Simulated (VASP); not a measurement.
# V2CuO6: structure and properties in VASP, part 4 of 5

What structure and properties does r2SCAN give V2CuO6, and how near are they to the measured ones? The start is a computed cell from the Materials Project.

VASP 6.6.1; r2SCAN, spin-polarised from a ferromagnetic start; plane waves and PAW (V_sv, Cu, O).

Still holding for the runs below: Experiment finds antiferromagnetic order in this phase (below 22.6 K, arxiv:cond-mat/0004213), so this ferromagnetic run describes another state. The valence top and the conduction bottom belong to opposite spins.

So far, gap on the k-mesh (eV): step 3 (full relaxation (r2SCAN)) 1.28; step 4 (k-mesh 7×5×4) 1.28.

## 6. Bands along the symmetry lines (r2SCAN)

Levels along the symmetry lines show where the bands peak and cross; KPOINTS_OPT computes them in the converged potential.

INCAR reads:

```
SYSTEM = V2CuO6
PREC = Accurate
ENCUT = 520
EDIFF = 1E-06
NELM = 100
ISMEAR = 0
SIGMA = 0.05
LREAL = .FALSE.
ALGO = Normal
METAGGA = R2SCAN
LASPH = .TRUE.
NBANDS = 64
ISPIN = 2
MAGMOM = 0.042 0.042 0.64 0.06 0.06 0.062 0.062 0.006 0.006
LMAXMIX = 4
LORBIT = 11
LWAVE = .FALSE.
LCHARG = .FALSE.
KPAR = 8
```

POSCAR reads:

```
V2CuO6
1.0
    3.5825453572      0.0266458448     -0.0464910856
    1.3779804542      4.6887932664      0.0266600617
    0.4616063996      1.5022066223      6.4821819597
V Cu O
2 1 6
Direct
    0.2066041734      0.5606313499      0.6774020404
    0.7933958266      0.4393686501      0.3225979596
    0.0000000000      0.0000000000      0.0000000000
    0.0706628078      0.8809002492      0.7473038779
    0.9293371922      0.1190997508      0.2526961221
    0.2885195813      0.2874416345      0.8888130900
    0.7114804187      0.7125583655      0.1111869100
    0.2811830150      0.4477831023      0.4051259496
    0.7188169850      0.5522168977      0.5948740504
```

KPOINTS reads:

```
Automatic mesh
0
Gamma
7 5 4
0 0 0
```

KPOINTS_OPT reads:

```
Line mode
12
Line-mode
Reciprocal
  0.50000000   0.00000000   0.00000000 X
  0.00000000   0.00000000   0.00000000 GAMMA

  0.00000000   0.00000000   0.00000000 GAMMA
  0.00000000   0.00000000  -0.50000000 Y

  0.50000000   0.00000000  -0.50000000 L
  0.00000000   0.00000000   0.00000000 GAMMA

  0.00000000   0.00000000   0.00000000 GAMMA
  0.00000000   0.50000000   0.50000000 Z

  0.50000000   0.50000000   0.50000000 N
  0.00000000   0.00000000   0.00000000 GAMMA

  0.00000000   0.00000000   0.00000000 GAMMA
  0.00000000   0.50000000   0.00000000 M

  0.50000000   0.50000000   0.00000000 R
  0.00000000   0.00000000   0.00000000 GAMMA
```

PAW data sets: V_sv, Cu and O (PBE family, release 64).

On the command line:

```bash
> mpirun -np 8 vasp_std
```

The program printed:

```text
[... set-up lines as in an earlier step ...]
 entering main loop
       N       E                     dE             d eps       ncg     rms          rms(c)
DAV:   1     0.936222617378E+03    0.93622E+03   -0.37567E+04 19280   0.135E+03
DAV:   2    -0.284256104658E+02   -0.96465E+03   -0.87052E+03 19400   0.424E+02
DAV:   3    -0.136774045559E+03   -0.10835E+03   -0.10285E+03 20296   0.152E+02
DAV:   4    -0.140180330928E+03   -0.34063E+01   -0.33890E+01 21472   0.295E+01
DAV:   5    -0.140250593449E+03   -0.70263E-01   -0.70249E-01 20656   0.435E+00    0.735E+01
DAV:   6    -0.102209014057E+03    0.38042E+02   -0.62949E+01 23128   0.977E+01    0.341E+01
DAV:   7    -0.101487362837E+03    0.72165E+00   -0.66014E+01 21192   0.770E+01    0.336E+01
DAV:   8    -0.954642868113E+02    0.60231E+01   -0.67538E+00 24336   0.528E+01    0.147E+01
DAV:   9    -0.940299084088E+02    0.14344E+01   -0.14291E+00 25968   0.210E+01    0.526E+00
DAV:  10    -0.940305877695E+02   -0.67936E-03   -0.88799E-01 24280   0.644E+00    0.227E+00
DAV:  11    -0.940030985113E+02    0.27489E-01   -0.10793E-01 24312   0.391E+00    0.102E+00
DAV:  12    -0.940061405460E+02   -0.30420E-02   -0.45837E-02 23952   0.153E+00    0.630E-01
DAV:  13    -0.940045585482E+02    0.15820E-02   -0.36842E-03 23560   0.623E-01    0.207E-01
DAV:  14    -0.940046189784E+02   -0.60430E-04   -0.12356E-03 27096   0.320E-01    0.102E-01
DAV:  15    -0.940046312771E+02   -0.12299E-04   -0.27140E-04 25584   0.287E-01    0.383E-02
DAV:  16    -0.940046269834E+02    0.42937E-05   -0.22680E-05 26432   0.646E-02    0.260E-02
DAV:  17    -0.940046251526E+02    0.18308E-05   -0.14616E-05 24888   0.323E-02    0.466E-03
DAV:  18    -0.940046247970E+02    0.35557E-06   -0.78088E-07 13680   0.119E-02
   1 F= -.94004625E+02 E0= -.94004625E+02  d E =-.680855E-38  mag=     1.0000
 Start KPOINTS_OPT (optional k-point list driver)
k-point batch [1-71\84]
       N       E                     dE             ncg
DAV:   1     0.249042222652E+04   -0.63025E+05    19664
DAV:   2    -0.606655637607E+05   -0.63156E+05    19208
DAV:   3    -0.676646803764E+05   -0.69991E+04    20200
DAV:   4    -0.678871776358E+05   -0.22250E+03    20856
DAV:   5    -0.678911171629E+05   -0.39395E+01    20376
DAV:   6    -0.678912543343E+05   -0.13717E+00    21936
DAV:   7    -0.678912584551E+05   -0.41208E-02    20504
DAV:   8    -0.678912586470E+05   -0.19191E-03    20824
DAV:   9    -0.678912586557E+05   -0.87628E-05    14552
DAV:  10    -0.678912586566E+05   -0.85717E-06    12408
k-point batch [72-84\84]
       N       E                     dE             ncg
DAV:   1     0.519109791513E+05   -0.15783E+05     3648
DAV:   2     0.404237130961E+05   -0.11487E+05     3512
DAV:   3     0.391675150743E+05   -0.12562E+04     3712
DAV:   4     0.391277710642E+05   -0.39744E+02     3824
DAV:   5     0.391270827813E+05   -0.68828E+00     3728
DAV:   6     0.391270586936E+05   -0.24088E-01     4024
DAV:   7     0.391270579921E+05   -0.70151E-03     3736
DAV:   8     0.391270579590E+05   -0.33074E-04     3808
DAV:   9     0.391270579575E+05   -0.15169E-05     2648
DAV:  10     0.391270579573E+05   -0.15072E-06     2232
```

It took 5.5 min on 8 MPI ranks of Intel Xeon 6975P-C (Granite Rapids), shared host; peak memory 9.5 GiB.

Parts of OUTCAR (step 6):

```text
   k-points           NKPTS =     71   k-points in BZ     NKDIM =     71   number of bands    NBANDS=     64

   NELECT =      73.0000    total number of electrons

 E-fermi :   2.3624

 spin component 1
 k-point     1 :       0.0000    0.0000    0.0000
  band No.  band energies     occupation
    ...
     33       0.3736      1.00000
     34       0.5262      1.00000
     35       0.6016      1.00000
     36       1.0903      1.00000
     37       1.6164      1.00000
     38       4.3705      0.00000
     39       4.8375      0.00000
     40       5.3102      0.00000
     41       5.5255      0.00000
     42       5.8775      0.00000
    ...

 k-point     2 :       0.1429    0.0000    0.0000
  band No.  band energies     occupation
    ...
     33       0.4514      1.00000
     34       0.6094      1.00000
     35       0.7525      1.00000
     36       0.9582      1.00000
     37       1.5753      1.00000
     38       4.5584      0.00000
     39       4.8684      0.00000
     40       4.9925      0.00000
     41       5.1480      0.00000
     42       5.5970      0.00000
    ...

  Total       -0.0134022     -0.0117808      0.0300044      0.0048535     -0.0143591      0.0020253
  in kB       -0.1978868     -0.1739476      0.4430229      0.0716631     -0.2120168      0.0299037
  external PRESSURE =       0.0237295 kB  Pullay stress =       0.0000000 kB

 POSITION                                       TOTAL-FORCE (eV/Angst)
 -----------------------------------------------------------------------------------
      1.82540      3.65179      4.39638        -0.002167      0.003233     -0.004548
      3.59673      2.56586      2.06597         0.002167     -0.003233      0.004548
      0.00000      0.00000      0.00000        -0.000000      0.000000      0.000000
      1.81198      5.25485      4.86436        -0.005012      0.001412     -0.006916
      3.61016      0.96280      1.59799         0.005012     -0.001412      0.006916
      1.84001      2.69062      5.75570         0.003763      0.002965      0.005290
      3.58213      3.52702      0.70665        -0.003763     -0.002965     -0.005290
      1.81140      2.71564      2.62497        -0.000107     -0.001531      0.001924
      3.61074      3.50201      3.83739         0.000107      0.001531     -0.001924
 -----------------------------------------------------------------------------------
    total drift:                                0.000000      0.000000      0.000000

  FREE ENERGIE OF THE ION-ELECTRON SYSTEM (eV)
  ---------------------------------------------------
  free  energy   TOTEN  =       -94.0046247970 eV

  energy  without entropy=      -94.0046247970  energy(sigma->0) =      -94.00462480

[... 9 parts as in an earlier step ...]

[... 13 further parts left out ...]
```

The cell holds one magnetic atom, so no antiferromagnetic order fits into it.

This step gave:

| Property | Result |
| --- | --- |
| SCF cycles | 18 |
| bands | 64 |
| Fermi energy | 2.362 eV |
| pressure | 0.002373 GPa |
| least gap on mesh and path | 1.270 eV |
| least direct gap on mesh and path | 1.626 eV |
| valence top at k | 0.5, 0, -0.5 |
| conduction bottom at k | 0.1818, 0.1818, 0 |

Spin up. Electronic bands along the path, in eV, zero at the valence-band top; v1 is the highest filled band, c1 the lowest empty one:

| point | v4 | v3 | v2 | v1 | c1 | c2 | c3 | c4 |
| --- | --- | --- | --- | --- | --- | --- | --- | --- |
| X | -1.32 | -1.18 | -0.76 | -0.26 | 2.28 | 2.29 | 3.37 | 3.46 |
| 0.55 of the way | -1.24 | -1.15 | -0.90 | -0.38 | 2.64 | 2.77 | 3.01 | 3.03 |
| Γ | -1.40 | -1.32 | -0.84 | -0.31 | 2.44 | 2.91 | 3.38 | 3.60 |
| 0.55 of the way | -1.36 | -1.30 | -0.84 | -0.30 | 2.50 | 2.86 | 3.36 | 3.62 |
| Y | -1.34 | -1.28 | -0.84 | -0.29 | 2.56 | 2.81 | 3.34 | 3.65 |
| jump to L | -1.14 | -1.05 | -0.88 | 0.00 | 2.31 | 2.44 | 3.29 | 3.32 |
| 0.45 of the way | -1.28 | -0.98 | -0.84 | -0.25 | 2.49 | 2.66 | 3.02 | 3.19 |
| Γ | -1.40 | -1.32 | -0.84 | -0.31 | 2.44 | 2.91 | 3.38 | 3.60 |
| 0.55 of the way | -1.25 | -1.06 | -0.87 | -0.30 | 2.61 | 2.83 | 3.31 | 3.55 |
| Z | -1.22 | -1.15 | -0.80 | -0.06 | 2.64 | 2.89 | 3.18 | 3.47 |
| jump to N | -1.18 | -1.05 | -0.61 | -0.04 | 2.32 | 2.44 | 3.10 | 3.20 |
| 0.55 of the way | -1.21 | -0.95 | -0.84 | -0.38 | 2.60 | 2.80 | 2.94 | 3.05 |
| Γ | -1.40 | -1.32 | -0.84 | -0.31 | 2.44 | 2.91 | 3.38 | 3.60 |
| 0.45 of the way | -1.25 | -1.11 | -0.86 | -0.30 | 2.55 | 2.88 | 3.35 | 3.60 |
| M | -1.16 | -0.99 | -0.77 | -0.14 | 2.72 | 2.82 | 3.25 | 3.61 |
| jump to R | -1.16 | -0.97 | -0.87 | -0.05 | 2.29 | 2.33 | 3.23 | 3.48 |
| 0.55 of the way | -1.19 | -1.00 | -0.90 | -0.40 | 2.65 | 2.89 | 2.91 | 3.02 |
| Γ | -1.40 | -1.32 | -0.84 | -0.31 | 2.44 | 2.91 | 3.38 | 3.60 |

Of the projections kept (V, Cu, O), the largest for each band there; the rest of the weight can lie on other orbitals:

| point | v4 | v3 | v2 | v1 | c1 | c2 | c3 | c4 |
| --- | --- | --- | --- | --- | --- | --- | --- | --- |
| X | O 0.97 | Cu 0.58 | O 0.54 | O 0.54 | V 0.89 | V 0.85 | V 0.80 | V 0.75 |
| Γ | O 0.52 | Cu 0.56 | Cu 0.56 | O 0.50 | V 0.80 | V 0.73 | V 0.85 | V 0.73 |
| Y | O 0.98 | Cu 0.57 | Cu 0.55 | O 0.49 | V 0.82 | V 0.71 | V 0.84 | V 0.72 |
| L | O 0.97 | Cu 0.50 | Cu 0.50 | O 0.60 | V 0.87 | V 0.81 | V 0.80 | V 0.79 |
| Γ | O 0.52 | Cu 0.56 | Cu 0.56 | O 0.50 | V 0.80 | V 0.73 | V 0.85 | V 0.73 |
| Z | O 0.98 | Cu 0.54 | Cu 0.59 | O 0.50 | V 0.75 | V 0.72 | V 0.86 | V 0.76 |

Spin down. The electronic bands at the labelled points (eV, zero at the valence-band top; v1 is the highest filled band, c1 the lowest empty one):

| point | v4 | v3 | v2 | v1 | c1 | c2 | c3 | c4 |
| --- | --- | --- | --- | --- | --- | --- | --- | --- |
| X | -1.19 | -1.05 | -0.79 | -0.32 | 1.30 | 2.32 | 2.39 | 3.41 |
| 0.55 of the way | -1.15 | -1.00 | -0.80 | -0.48 | 1.28 | 2.73 | 2.88 | 3.06 |
| Γ | -1.32 | -1.00 | -0.96 | -0.34 | 1.34 | 2.51 | 3.04 | 3.44 |
| 0.55 of the way | -1.32 | -1.01 | -0.88 | -0.35 | 1.33 | 2.57 | 2.98 | 3.45 |
| Y | -1.28 | -1.03 | -0.83 | -0.35 | 1.33 | 2.62 | 2.92 | 3.44 |
| jump to L | -1.06 | -0.86 | -0.74 | -0.41 | 1.41 | 2.36 | 2.63 | 3.36 |
| 0.45 of the way | -1.02 | -0.88 | -0.63 | -0.48 | 1.31 | 2.60 | 2.73 | 3.08 |
| Γ | -1.32 | -1.00 | -0.96 | -0.34 | 1.34 | 2.51 | 3.04 | 3.44 |
| 0.55 of the way | -1.15 | -0.90 | -0.87 | -0.36 | 1.42 | 2.69 | 2.94 | 3.41 |
| Z | -1.07 | -1.07 | -0.82 | -0.30 | 1.56 | 2.70 | 3.05 | 3.24 |
| jump to N | -1.08 | -0.90 | -0.73 | -0.27 | 1.49 | 2.38 | 2.65 | 3.21 |
| 0.55 of the way | -1.07 | -0.95 | -0.71 | -0.46 | 1.32 | 2.70 | 2.90 | 3.00 |
| Γ | -1.32 | -1.00 | -0.96 | -0.34 | 1.34 | 2.51 | 3.04 | 3.44 |
| 0.45 of the way | -1.16 | -0.91 | -0.90 | -0.36 | 1.39 | 2.63 | 2.99 | 3.41 |
| M | -1.11 | -0.86 | -0.82 | -0.30 | 1.52 | 2.88 | 2.89 | 3.32 |
| jump to R | -1.05 | -1.03 | -0.65 | -0.43 | 1.58 | 2.40 | 2.40 | 3.31 |
| 0.55 of the way | -1.14 | -0.94 | -0.76 | -0.45 | 1.28 | 2.76 | 2.93 | 3.05 |
| Γ | -1.32 | -1.00 | -0.96 | -0.34 | 1.34 | 2.51 | 3.04 | 3.44 |

Of the projections kept (V, Cu, O), the largest for each band there; the rest of the weight can lie on other orbitals:

| point | v4 | v3 | v2 | v1 | c1 | c2 | c3 | c4 |
| --- | --- | --- | --- | --- | --- | --- | --- | --- |
| X | Cu 0.85 | O 0.53 | Cu 0.60 | Cu 0.65 | Cu 0.56 | V 0.89 | V 0.82 | V 0.80 |
| Γ | O 0.46 | Cu 0.74 | Cu 0.66 | Cu 0.69 | Cu 0.60 | V 0.80 | V 0.69 | V 0.85 |
| Y | O 0.98 | Cu 0.80 | Cu 0.58 | Cu 0.68 | Cu 0.58 | V 0.82 | V 0.68 | V 0.80 |
| L | O 0.97 | O 0.60 | Cu 0.61 | Cu 0.76 | Cu 0.49 | V 0.87 | V 0.72 | V 0.79 |
| Γ | O 0.46 | Cu 0.74 | Cu 0.66 | Cu 0.69 | Cu 0.60 | V 0.80 | V 0.69 | V 0.85 |
| Z | Cu 0.69 | O 0.97 | Cu 0.66 | Cu 0.68 | Cu 0.57 | V 0.74 | V 0.66 | V 0.86 |

The path finds the gap of the mesh within 0.02 eV, so the mesh comes close to both band edges.

## 7. Density of states (r2SCAN)

A density of states needs more k-points than a total energy; ISMEAR = -5 takes tetrahedra, and LORBIT projects the states on the PAW spheres. The mesh is finer than in the run before.

Changes to INCAR since step 6:

```diff
@@ -5,3 +5,3 @@
 NELM = 100
-ISMEAR = 0
+ISMEAR = -5
 SIGMA = 0.05
@@ -19 +19,2 @@
 KPAR = 8
+NEDOS = 2001
```

POSCAR is that of step 6.

KPOINTS reads:

```
Automatic mesh
0
Gamma
10 7 5
0 0 0
```

On the command line:

```bash
> mpirun -np 8 vasp_std
```

The program printed:

```text
[... set-up lines as in an earlier step ...]
 entering main loop
       N       E                     dE             d eps       ncg     rms          rms(c)
DAV:   1     0.932107704803E+03    0.93211E+03   -0.37623E+04 48112   0.135E+03
DAV:   2    -0.294843395095E+02   -0.96159E+03   -0.86798E+03 48296   0.423E+02
DAV:   3    -0.136837990163E+03   -0.10735E+03   -0.10204E+03 50336   0.151E+02
DAV:   4    -0.140182184755E+03   -0.33442E+01   -0.33272E+01 53456   0.293E+01
DAV:   5    -0.140250581769E+03   -0.68397E-01   -0.68383E-01 51016   0.425E+00    0.735E+01
DAV:   6    -0.102207379737E+03    0.38043E+02   -0.62970E+01 57352   0.976E+01    0.341E+01
DAV:   7    -0.101477262419E+03    0.73012E+00   -0.65910E+01 52280   0.770E+01    0.336E+01
DAV:   8    -0.954616120289E+02    0.60157E+01   -0.66934E+00 60008   0.528E+01    0.147E+01
DAV:   9    -0.940288999507E+02    0.14327E+01   -0.14262E+00 64280   0.210E+01    0.525E+00
DAV:  10    -0.940307013737E+02   -0.18014E-02   -0.88417E-01 60040   0.643E+00    0.227E+00
DAV:  11    -0.940032614976E+02    0.27440E-01   -0.10684E-01 60328   0.391E+00    0.102E+00
DAV:  12    -0.940062014874E+02   -0.29400E-02   -0.46016E-02 58928   0.154E+00    0.627E-01
DAV:  13    -0.940046228049E+02    0.15787E-02   -0.36417E-03 58576   0.618E-01    0.204E-01
DAV:  14    -0.940046828096E+02   -0.60005E-04   -0.12346E-03 67056   0.322E-01    0.102E-01
DAV:  15    -0.940046957576E+02   -0.12948E-04   -0.26836E-04 63200   0.287E-01    0.379E-02
DAV:  16    -0.940046917795E+02    0.39781E-05   -0.22538E-05 65640   0.647E-02    0.254E-02
DAV:  17    -0.940046899696E+02    0.18099E-05   -0.14489E-05 61392   0.319E-02    0.458E-03
DAV:  18    -0.940046896078E+02    0.36171E-06   -0.76060E-07 33960   0.115E-02
   1 F= -.94004690E+02 E0= -.94004690E+02  d E =0.000000E+00  mag=     1.0000
```

The job ended after 8.7 min (8 MPI ranks; peak memory 12 GiB; 69 min of CPU time).

Parts of OUTCAR (step 7):

```text
   k-points           NKPTS =    176   k-points in BZ     NKDIM =    176   number of bands    NBANDS=     64

   NELECT =      73.0000    total number of electrons

 E-fermi :   1.9032

 spin component 1
 k-point     1 :       0.0000    0.0000    0.0000
  band No.  band energies     occupation
    ...
     33       0.3736      1.00000
     34       0.5261      1.00000
     35       0.6016      1.00000
     36       1.0904      1.00000
     37       1.6164      1.00000
     38       4.3705      0.00000
     39       4.8375      0.00000
     40       5.3102      0.00000
     41       5.5255      0.00000
     42       5.8775      0.00000
    ...

 k-point     2 :       0.1000    0.0000    0.0000
  band No.  band energies     occupation
    ...
     33       0.4146      1.00000
     34       0.5797      1.00000
     35       0.6707      1.00000
     36       1.0149      1.00000
     37       1.5953      1.00000
     38       4.4685      0.00000
     39       4.8522      0.00000
     40       5.1996      0.00000
     41       5.2561      0.00000
     42       5.7097      0.00000
    ...

  Total       -0.0132895     -0.0110714      0.0306772      0.0049786     -0.0141605      0.0020376
  in kB       -0.1962239     -0.1634719      0.4529570      0.0735109     -0.2090834      0.0300854
  external PRESSURE =       0.0310870 kB  Pullay stress =       0.0000000 kB

 POSITION                                       TOTAL-FORCE (eV/Angst)
 -----------------------------------------------------------------------------------
      1.82540      3.65179      4.39638        -0.002181      0.003295     -0.004583
      3.59673      2.56586      2.06597         0.002181     -0.003295      0.004583
      0.00000      0.00000      0.00000        -0.000000     -0.000000      0.000000
      1.81198      5.25485      4.86436        -0.005013      0.001399     -0.006920
      3.61016      0.96280      1.59799         0.005013     -0.001399      0.006920
      1.84001      2.69062      5.75570         0.003767      0.002973      0.005290
      3.58213      3.52702      0.70665        -0.003767     -0.002973     -0.005290
      1.81140      2.71564      2.62497        -0.000107     -0.001563      0.001635
      3.61074      3.50201      3.83739         0.000107      0.001563     -0.001635
 -----------------------------------------------------------------------------------
    total drift:                                0.000000      0.000000      0.000000

  FREE ENERGIE OF THE ION-ELECTRON SYSTEM (eV)
  ---------------------------------------------------
  free  energy   TOTEN  =       -94.0046896078 eV

  energy  without entropy=      -94.0046896078  energy(sigma->0) =      -94.00468961

[... 8 parts as in an earlier step ...]

[... 14 further parts left out ...]
```

Numbers from this step:

```yaml
irreducible_k_points: 176
free_energy_toten: -94.0047 eV
fermi_energy: 1.903 eV
pressure: 0.003109 GPa
valence_top_at_k: 0.5, 0, 0.4
conduction_bottom_at_k: 0.2, 0.1429, 0
least_direct_gap_on_the_k_mesh_within_one_spin: 1.626 eV
gap_on_the_k_mesh: 1.283 eV
```

The density of states has structure finer than the step of the table below, so its rows give means over 1 eV, whole bins alone (the curve runs from -12.0 to 4.76 eV). Peaks (eV: height): total down -4.6: 6.16, -1.2: 7.42, -0.9: 7.68, -0.4: 6.34; total up -5.6: 7.08, -5.4: 7.62, -1.5: 6.72, -1.3: 7.40; O p up -5.6: 2.96, -5.4: 3.38, -1.3: 3.34, -0.8: 3.04; O p down -4.6: 2.84, -2.0: 2.54, -1.2: 3.09, -0.9: 3.26; V d up 2.4: 2.97, 3.2: 3.16, 4.0: 3.01, 4.7: 2.26.

States under -12.0 eV and over 4.8 eV are left out. Table of density of states by energy, zero at the valence-band top; means over each step; 7 of 16 lines; values in states/eV/cell:

| energy (eV) | total down | total up | O p up | O p down | V d up | V d down | Cu d up |
| --- | --- | --- | --- | --- | --- | --- | --- |
| -7 | 0 | 0 | 0 | 0 | 0 | 0 | 0 |
| -6 | 0.868 | 1.52 | 0.692 | 0.441 | 0.309 | 0.206 | 0.214 |
| -5 | 3.43 | 3.63 | 1.66 | 1.64 | 0.689 | 0.735 | 0.412 |
| -4 | 4.33 | 4.00 | 1.89 | 2.09 | 0.674 | 0.764 | 0.468 |
| -3 | 3.55 | 3.55 | 1.67 | 1.74 | 0.458 | 0.470 | 0.593 |
| -2 | 3.90 | 4.71 | 2.04 | 2.05 | 0.386 | 0.333 | 1.36 |
| -1 | 4.96 | 4.62 | 2.10 | 2.05 | 0.245 | 0.224 | 1.47 |
| 0 | 0.997 | 1.00 | 0.441 | 0.231 | 0.0884 | 0.0564 | 0.323 |
| 1 | 0.701 | 0 | 0 | 0.110 | 0 | 0.164 | 0 |
| 2 | 0.677 | 0.717 | 0.0803 | 0.0949 | 0.549 | 0.347 | 0.00720 |
| 3 | 3.40 | 3.24 | 0.524 | 0.545 | 2.31 | 2.38 | 0.0328 |
| 4 | 2.25 | 2.12 | 0.427 | 0.458 | 1.39 | 1.44 | 0.0192 |

The gap on this mesh is 1.28 eV. In the top eV of the valence band the largest shares in the PAW spheres are Cu d 41 %, O p 39 % and V d 5 %. The rest lies in smaller channels or between the spheres.

(Part 4 of 5 ends here.)

[Lines on the potential files, build, host, timing and source positions are cut from VASP's logs without a mark.]

[Logs are printed without paths, hosts, clocks, repeated set-up lines and the standing remarks that a program may print on its own settings, such as how far it seeks lower states.]

[Hosts, paths, dates, database ids (printed as entryN), source tags and the programs' standing remarks are cut or masked in the printed files.]

[A measured line is paired with the nearest computed mode of its activity, which favours agreement.]

[In band tables of VASP the shares of atoms and orbitals are scaled to a sum of 1 inside the atoms' spheres.]
